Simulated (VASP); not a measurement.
# Lattice of BaZrO3 across functionals and dispersion corrections

Which functional gives the lattice of BaZrO3 as experiment finds it, and is a dearer one worth its cost? The levels: LDA, PBE, r2SCAN, PBE + D3(BJ), r2SCAN + rVV10, optB88-vdW, PBE + TS and BLYP + D3(BJ). The start is a cell from a database of measured crystal structures.

Program: VASP 6.6.1. Level of theory: LDA; plane waves and PAW (Ba_sv, Zr_sv, O), in the first sound run; inputs show where later runs differ. Results are calculated unless marked as measured.

**What experiment says.**

For BaZrO3, cubic perovskite (undoped submicron crystals from molten salt synthesis), “Excitation-Dependent Photoluminescence of BaZrO3:Eu3+ Crystals” (2022, pmc:9457899) gives, by XRD Rietveld refinement: lattice constant a (a, undoped) 4.1947 ± 0.0002 Å [submicron molten-salt powder; measurement temperature not stated].

## (1) The starting structure

Before any relaxation, the start is as follows. The structure is cubic, space group Pm-3m (No. 221). The conventional cell has a = 4.191 Å, b = 4.191 Å, c = 4.191 Å, α = 90.00°, β = 90.00°, γ = 90.00°. Nearest to Ba lie 12 O at 2.96 Å. Nearest to Zr lie 6 O at 2.10 Å. Nearest to O lie 2 Zr at 2.10 Å and 4 Ba at 2.96 Å. Farther neighbours and most contacts between anions are not listed.

As a file:

```
Ba Zr O
1.0
     4.19134    0.00000    0.00000
     0.00000    4.19134    0.00000
     0.00000    0.00000    4.19134
Ba Zr O
1 1 3
Direct
  0.00000 0.00000 0.00000
  0.50000 0.50000 0.50000
  0.00000 0.50000 0.50000
  0.50000 0.00000 0.50000
  0.50000 0.50000 0.00000
```

## (2) Relaxation with LDA

The start need not lie at this functional's minimum. ISIF = 3 frees volume, shape and positions, and EDIFFG sets the threshold on forces and stress at which the search stops. LDA, the lowest rung, knows the local density alone.

INCAR reads:

```
SYSTEM = BaZrO3
PREC = Accurate
ENCUT = 560
EDIFF = 1E-06
NELM = 100
ISMEAR = -1
SIGMA = 0.05
LREAL = .FALSE.
ALGO = Normal
GGA = CA
NBANDS = 26
LASPH = .TRUE.
LORBIT = 11
LWAVE = .FALSE.
LCHARG = .FALSE.
KPAR = 4
IBRION = 2
NSW = 60
ISIF = 3
EDIFFG = -0.01
```

POSCAR reads:

```
BaZrO3
1.0
    4.1913400000      0.0000000000      0.0000000000
    0.0000000000      4.1913400000      0.0000000000
    0.0000000000      0.0000000000      4.1913400000
Ba Zr O
1 1 3
Direct
    0.0000000000      0.0000000000      0.0000000000
    0.5000000000      0.5000000000      0.5000000000
    0.0000000000      0.5000000000      0.5000000000
    0.5000000000      0.0000000000      0.5000000000
    0.5000000000      0.5000000000      0.0000000000
```

KPOINTS reads:

```
Automatic mesh
0
Gamma
5 5 5
0 0 0
```

PAW data sets: Ba_sv, Zr_sv and O (PBE family, release 64).

Started as:

```bash
$ mpirun -np 4 vasp_std
```

Numbers of over 12 decimals in the logs are rounded to 6 here.

Log:

```text
[banner, memory and clock lines left out]
running    4 mpi-ranks, on    1 nodes
 distrk:  each k-point on    1 cores,    4 groups
 distr:  one band on    1 cores,    1 groups

 POSCAR found type information on POSCAR BaZrO
 POSCAR found :  3 types and       5 ions
|                                                                             |
|               ----> ADVICE to this user running VASP <----                  |
|                                                                             |
|     You enforced a specific xc type in the INCAR file but a different       |
|     [... a line on the potential file left out ...]
|     I HOPE YOU KNOW WHAT YOU ARE DOING!                                     |
|                                                                             |

 LDA part: xc-table for (Slater(with rela. corr.)+CA(PZ))
 , standard interpolation
 POSCAR, INCAR and KPOINTS ok, starting setup
 FFT: planning ... GRIDC
 FFT: planning ... GRID_SOFT
 FFT: planning ... GRID
 WAVECAR not read
 entering main loop
       N       E                     dE             d eps       ncg     rms          rms(c)
DAV:   1     0.317147671796E+03    0.31715E+03   -0.22880E+04   520   0.160E+03
DAV:   2    -0.316959541141E+02   -0.34884E+03   -0.33960E+03   648   0.378E+02
DAV:   3    -0.522478172001E+02   -0.20552E+02   -0.20479E+02   792   0.876E+01
DAV:   4    -0.529399625212E+02   -0.69215E+00   -0.69139E+00   734   0.121E+01
DAV:   5    -0.529507011378E+02   -0.10739E-01   -0.10738E-01   732   0.125E+00    0.295E+01
DAV:   6    -0.461593030070E+02    0.67914E+01   -0.38379E+01   592   0.392E+01    0.139E+01
DAV:   7    -0.459677406210E+02    0.19156E+00   -0.30632E+00   708   0.998E+00    0.831E+00
DAV:   8    -0.458960646999E+02    0.71676E-01   -0.34602E-01   680   0.448E+00    0.678E-01
DAV:   9    -0.458927722343E+02    0.32925E-02   -0.45754E-02   746   0.128E+00    0.533E-01
DAV:  10    -0.458927452516E+02    0.26983E-04   -0.12631E-02   696   0.939E-01    0.240E-01
DAV:  11    -0.458924142666E+02    0.33098E-03   -0.20985E-03   658   0.401E-01    0.270E-02
DAV:  12    -0.458924156615E+02   -0.13949E-05   -0.10631E-04   718   0.708E-02    0.235E-02
DAV:  13    -0.458924133450E+02    0.23166E-05   -0.99508E-06   668   0.211E-02    0.309E-03
DAV:  14    -0.458924133626E+02   -0.17677E-07   -0.74114E-07   362   0.770E-03
   1 F= -.45892413E+02 E0= -.45892413E+02  d E =-.458924E+02
 curvature:   0.00 expect dE= 0.000E+00 dE for cont linesearch  0.000E+00
 trial: gam= 0.00000 g(F)=  0.000E+00 g(S)=  0.813E-01 ort = 0.000E+00 (trialstep = 0.100E+01)
 search vector abs. value=  0.813E-01
 bond charge predicted
       N       E                     dE             d eps       ncg     rms          rms(c)
DAV:   1    -0.464699700047E+02   -0.57756E+00   -0.17877E+01   536   0.341E+01    0.865E+00
DAV:   2    -0.459770424762E+02    0.49293E+00   -0.21088E+00   556   0.926E+00    0.308E+00
DAV:   3    -0.458812863550E+02    0.95756E-01   -0.29961E-01   702   0.419E+00    0.690E-01
DAV:   4    -0.458768235281E+02    0.44628E-02   -0.76716E-02   820   0.133E+00    0.629E-01
DAV:   5    -0.458798879816E+02   -0.30645E-02   -0.30935E-03   776   0.344E-01    0.312E-01
DAV:   6    -0.458820166224E+02   -0.21286E-02   -0.52373E-03   784   0.342E-01    0.628E-02
DAV:   7    -0.458821044312E+02   -0.87809E-04   -0.18137E-04   696   0.842E-02    0.246E-02
DAV:   8    -0.458821171749E+02   -0.12744E-04   -0.47399E-05   748   0.386E-02    0.557E-03
DAV:   9    -0.458821169364E+02    0.23853E-06   -0.28545E-06   468   0.893E-03
   2 F= -.45882117E+02 E0= -.45882117E+02  d E =0.102964E-01
 trial-energy change:    0.010296  1 .order    0.011980   -0.081281    0.105240
 step:   0.4492(harm=  0.4358)  dis= 0.00000  next Energy=   -45.910820 (dE=-0.184E-01)
 bond charge predicted
       N       E                     dE             d eps       ncg     rms          rms(c)
DAV:   1    -0.460838102671E+02   -0.20169E+00   -0.53326E+00   538   0.187E+01    0.467E+00
DAV:   2    -0.459423934009E+02    0.14142E+00   -0.66446E-01   596   0.513E+00    0.174E+00
DAV:   3    -0.459112336199E+02    0.31160E-01   -0.88760E-02   680   0.225E+00    0.420E-01
DAV:   4    -0.459092948631E+02    0.19388E-02   -0.32232E-02   808   0.889E-01    0.340E-01
DAV:   5    -0.459101646331E+02   -0.86977E-03   -0.10807E-03   694   0.194E-01    0.197E-01
DAV:   6    -0.459109712100E+02   -0.80658E-03   -0.19547E-03   816   0.231E-01    0.237E-02
DAV:   7    -0.459109825011E+02   -0.11291E-04   -0.12815E-04   646   0.659E-02    0.204E-02
DAV:   8    -0.459109914869E+02   -0.89859E-05   -0.26789E-05   726   0.314E-02    0.475E-03
DAV:   9    -0.459109912758E+02    0.21116E-06   -0.19219E-06   434   0.802E-03
   3 F= -.45910991E+02 E0= -.45910991E+02  d E =-.185779E-01
 curvature:  -0.22 expect dE=-0.115E-05 dE for cont linesearch -0.115E-05
 trial: gam=-0.00798 g(F)=  0.281E-64 g(S)=  0.526E-05 ort = 0.654E-03 (trialstep = 0.890E+00)
 search vector abs. value=  0.440E-09
 reached required accuracy - stopping structural energy minimisation
```

Elapsed: 8 s, on 4 MPI ranks of AMD EPYC 9R45, shared host; peak memory 0.6 GiB.

The logs omit lines about the potential files and the build; timing stands in the text.

OUTCAR, selected parts (step 2):

```text
ion  position               nearest neighbor table
   1  0.000  0.000  0.000-   3 2.96   4 2.96   5 2.96   3 2.96   4 2.96   3 2.96   5 2.96   3 2.96
                             4 2.96   5 2.96   4 2.96   5 2.96   2 3.63   2 3.63   2 3.63   2 3.63
   2  0.500  0.500  0.500-   3 2.10   4 2.10   5 2.10   5 2.10   4 2.10   3 2.10   1 3.63   1 3.63
                             1 3.63   1 3.63   1 3.63   1 3.63   1 3.63   1 3.63
   3  0.000  0.500  0.500-   2 2.10   2 2.10   1 2.96   1 2.96   1 2.96   1 2.96
   4  0.500  0.000  0.500-   2 2.10   2 2.10   1 2.96   1 2.96   1 2.96   1 2.96
   5  0.500  0.500  0.000-   2 2.10   2 2.10   1 2.96   1 2.96   1 2.96   1 2.96

  LATTYP: Found a simple cubic cell.
 ALAT       =     4.1913400000

 Subroutine GETGRP returns: Found 48 space group operations
 (whereof 48 operations were pure point group operations)

The static configuration has the point symmetry O_h .

 Found     10 irreducible k-points:

   k-points           NKPTS =     10   k-points in BZ     NKDIM =     10   number of bands    NBANDS=     26

   dimension x,y,z NGX =    32 NGY =   32 NGZ =   32
   dimension x,y,z NGXF=    64 NGYF=   64 NGZF=   64

   ENCUT  =  560.0 eV  41.16 Ry    6.42 a.u.   8.09  8.09  8.09*2*pi/ulx,y,z

   NELECT =      40.0000    total number of electrons

 k-points in reciprocal lattice and weights: Automatic mesh
   0.00000000  0.00000000  0.00000000       0.008
   0.20000000  0.00000000  0.00000000       0.048
   0.40000000  0.00000000  0.00000000       0.048
   0.20000000  0.20000000  0.00000000       0.096
   0.40000000  0.20000000  0.00000000       0.192
   0.40000000  0.40000000  0.00000000       0.096
   0.20000000  0.20000000  0.20000000       0.064
   0.40000000  0.20000000  0.20000000       0.192
   0.40000000  0.40000000  0.20000000       0.192
   0.40000000  0.40000000  0.40000000       0.064

 average (electrostatic) potential at core
       1 -33.3169       2 -77.5821       3 -69.0977       4 -69.0977       5 -69.0977

 E-fermi :   4.6251

 k-point     1 :       0.0000    0.0000    0.0000
  band No.  band energies     occupation
    ...
     16       2.5447      2.00000
     17       2.5447      2.00000
     18       3.3921      2.00000
     19       3.3921      2.00000
     20       3.3921      2.00000
     21       6.6955      0.00000
     22       6.6955      0.00000
     23       6.6955      0.00000
     24       8.1202      0.00000
     25       8.1202      0.00000
    ...

 k-point     2 :       0.2000    0.0000    0.0000
  band No.  band energies     occupation
    ...
     16       2.1977      2.00000
     17       2.2504      2.00000
     18       2.5141      2.00000
     19       3.2816      2.00000
     20       3.2816      2.00000
     21       6.8396      0.00000
     22       7.5828      0.00000
     23       7.5828      0.00000
     24       8.7537      0.00000
     25       8.7800      0.00000
    ...

 k-point     3 :       0.4000    0.0000    0.0000
  band No.  band energies     occupation
    ...
     16       1.8374      2.00000
     17       1.8374      2.00000
     18       1.8508      2.00000
     19       3.1815      2.00000
     20       3.1815      2.00000
     21       7.1166      0.00000
     22       9.0812      0.00000
     23       9.0812      0.00000
     24       9.8050      0.00000
     25      10.0275      0.00000
    ...

  Total       -0.0134781     -0.0134781     -0.0134781      0.0000000      0.0000000      0.0000000
  in kB       -0.2997625     -0.2997625     -0.2997625      0.0000000      0.0000000      0.0000000
  external PRESSURE =      -0.2997625 kB  Pullay stress =       0.0000000 kB

  energy-cutoff  :      560.00
  volume of cell :       72.04
      direct lattice vectors                 reciprocal lattice vectors
     4.160901132  0.000000000  0.000000000     0.240332555  0.000000000 -0.000000000
    -0.000000000  4.160901132  0.000000000    -0.000000000  0.240332555 -0.000000000
     0.000000000  0.000000000  4.160901132    -0.000000000 -0.000000000  0.240332555

 POSITION                                       TOTAL-FORCE (eV/Angst)
 -----------------------------------------------------------------------------------
      0.00000      0.00000      0.00000        -0.000000     -0.000000      0.000000
      2.08045      2.08045      2.08045         0.000000      0.000000      0.000000
     -0.00000      2.08045      2.08045         0.000000      0.000000      0.000000
      2.08045      0.00000      2.08045        -0.000000      0.000000      0.000000
      2.08045      2.08045      0.00000        -0.000000     -0.000000      0.000000
 -----------------------------------------------------------------------------------
    total drift:                                0.000000     -0.000000     -0.000000

  FREE ENERGIE OF THE ION-ELECTRON SYSTEM (eV)
  ---------------------------------------------------
  free  energy   TOTEN  =       -45.9109912758 eV

  energy  without entropy=      -45.9109912757  energy(sigma->0) =      -45.91099128

 reached required accuracy - stopping structural energy minimisation

 total charge
# of ion       s       p       d       tot
------------------------------------------
    1        1.996   5.602   0.289   7.888
    2        2.211   6.094   1.485   9.789
    3        1.547   3.472   0.000   5.019
    4        1.547   3.472   0.000   5.019
    5        1.547   3.472   0.000   5.019
--------------------------------------------------
tot          8.847  22.111   1.774  32.732

[... 3 further parts left out ...]
```

The gap is read on the k-mesh alone, so it is an upper bound where the band edges lie off the mesh. Harder data sets than Ba_sv exist (the GW ones), and pressures, volumes and forces can shift noticeably with them. The PAW data sets were made with PBE, though LDA sets exist; this is a small mismatch. The run keeps the 48 symmetry operations of its start, so it cannot find a distortion of lower symmetry.

The steps of the relaxation:

| step | energy less that of the first step (eV) | largest force (eV/Å) | pressure (GPa) | volume (Å³) |
| --- | --- | --- | --- | --- |
| 1 | 0.0000 | 0.0000 | -3.65 | 73.63 |
| 2 | 0.0103 | 0.0000 | 4.96 | 70.12 |
| 3 | -0.0186 | 0.0000 | -0.03 | 72.04 |

```
conventional cell, symmetrised  before  after  change
                         a (Å)   4.191  4.161  -0.7 %
                         b (Å)   4.191  4.161  -0.7 %
                         c (Å)   4.191  4.161  -0.7 %
              volume (Å³/atom)   14.73  14.41  -2.2 %
```

Final coordinates:

```cif
data_structure
_symmetry_space_group_name_H-M 'P 1'
_symmetry_Int_Tables_number 1
_cell_length_a 4.1609
_cell_length_b 4.1609
_cell_length_c 4.1609
_cell_angle_alpha 90.000
_cell_angle_beta 90.000
_cell_angle_gamma 90.000
_cell_volume 72.04
loop_
_atom_site_label
_atom_site_type_symbol
_atom_site_fract_x
_atom_site_fract_y
_atom_site_fract_z
_atom_site_occupancy
Ba1 Ba 0.00000 0.00000 0.00000 1
Zr2 Zr 0.50000 0.50000 0.50000 1
O3 O 0.00000 0.50000 0.50000 1
O4 O 0.50000 0.00000 0.50000 1
O5 O 0.50000 0.50000 0.00000 1
```

A gap read on the k-mesh alone can miss the band edges.

Numbers from this step:

```
electrons                       : 40
bands                           : 26
irreducible k-points            : 10
symmetry operations             : 48
free energy (TOTEN)             : -45.91 eV
Fermi energy                    : 4.625 eV
pressure                        : -0.02998 GPa
metallic                        : no
valence top at k                : 0.4, 0.4, 0.4
conduction bottom at k          : 0, 0, 0
least direct gap at k           : 0, 0, 0
SCF cycles over all ionic steps : 32
gap on the k-mesh               : 3.225 eV
least direct gap on the k-mesh  : 3.303 eV
```

It ends with forces that vanish by symmetry and a pressure of -0.03 GPa. The volume lies -2.2 % from that of the database's start, which holds the thermal and zero-point expansion of its experiment. The conventional cell has a = 4.161 Å.

(Continued in part 2 of 4.)

[Lines on the potential files, build, host, timing and source positions are cut from VASP's logs without a mark.]

[Logs are printed without paths, hosts, clocks, repeated set-up lines and the standing remarks that a program may print on its own settings, such as how far it seeks lower states.]

[Hosts, paths, dates, database ids (printed as entryN), source tags and the programs' standing remarks are cut or masked in the printed files.]

[A measured line is paired with the nearest computed mode of its activity, which favours agreement.]

[In band tables of VASP the shares of atoms and orbitals are scaled to a sum of 1 inside the atoms' spheres.]
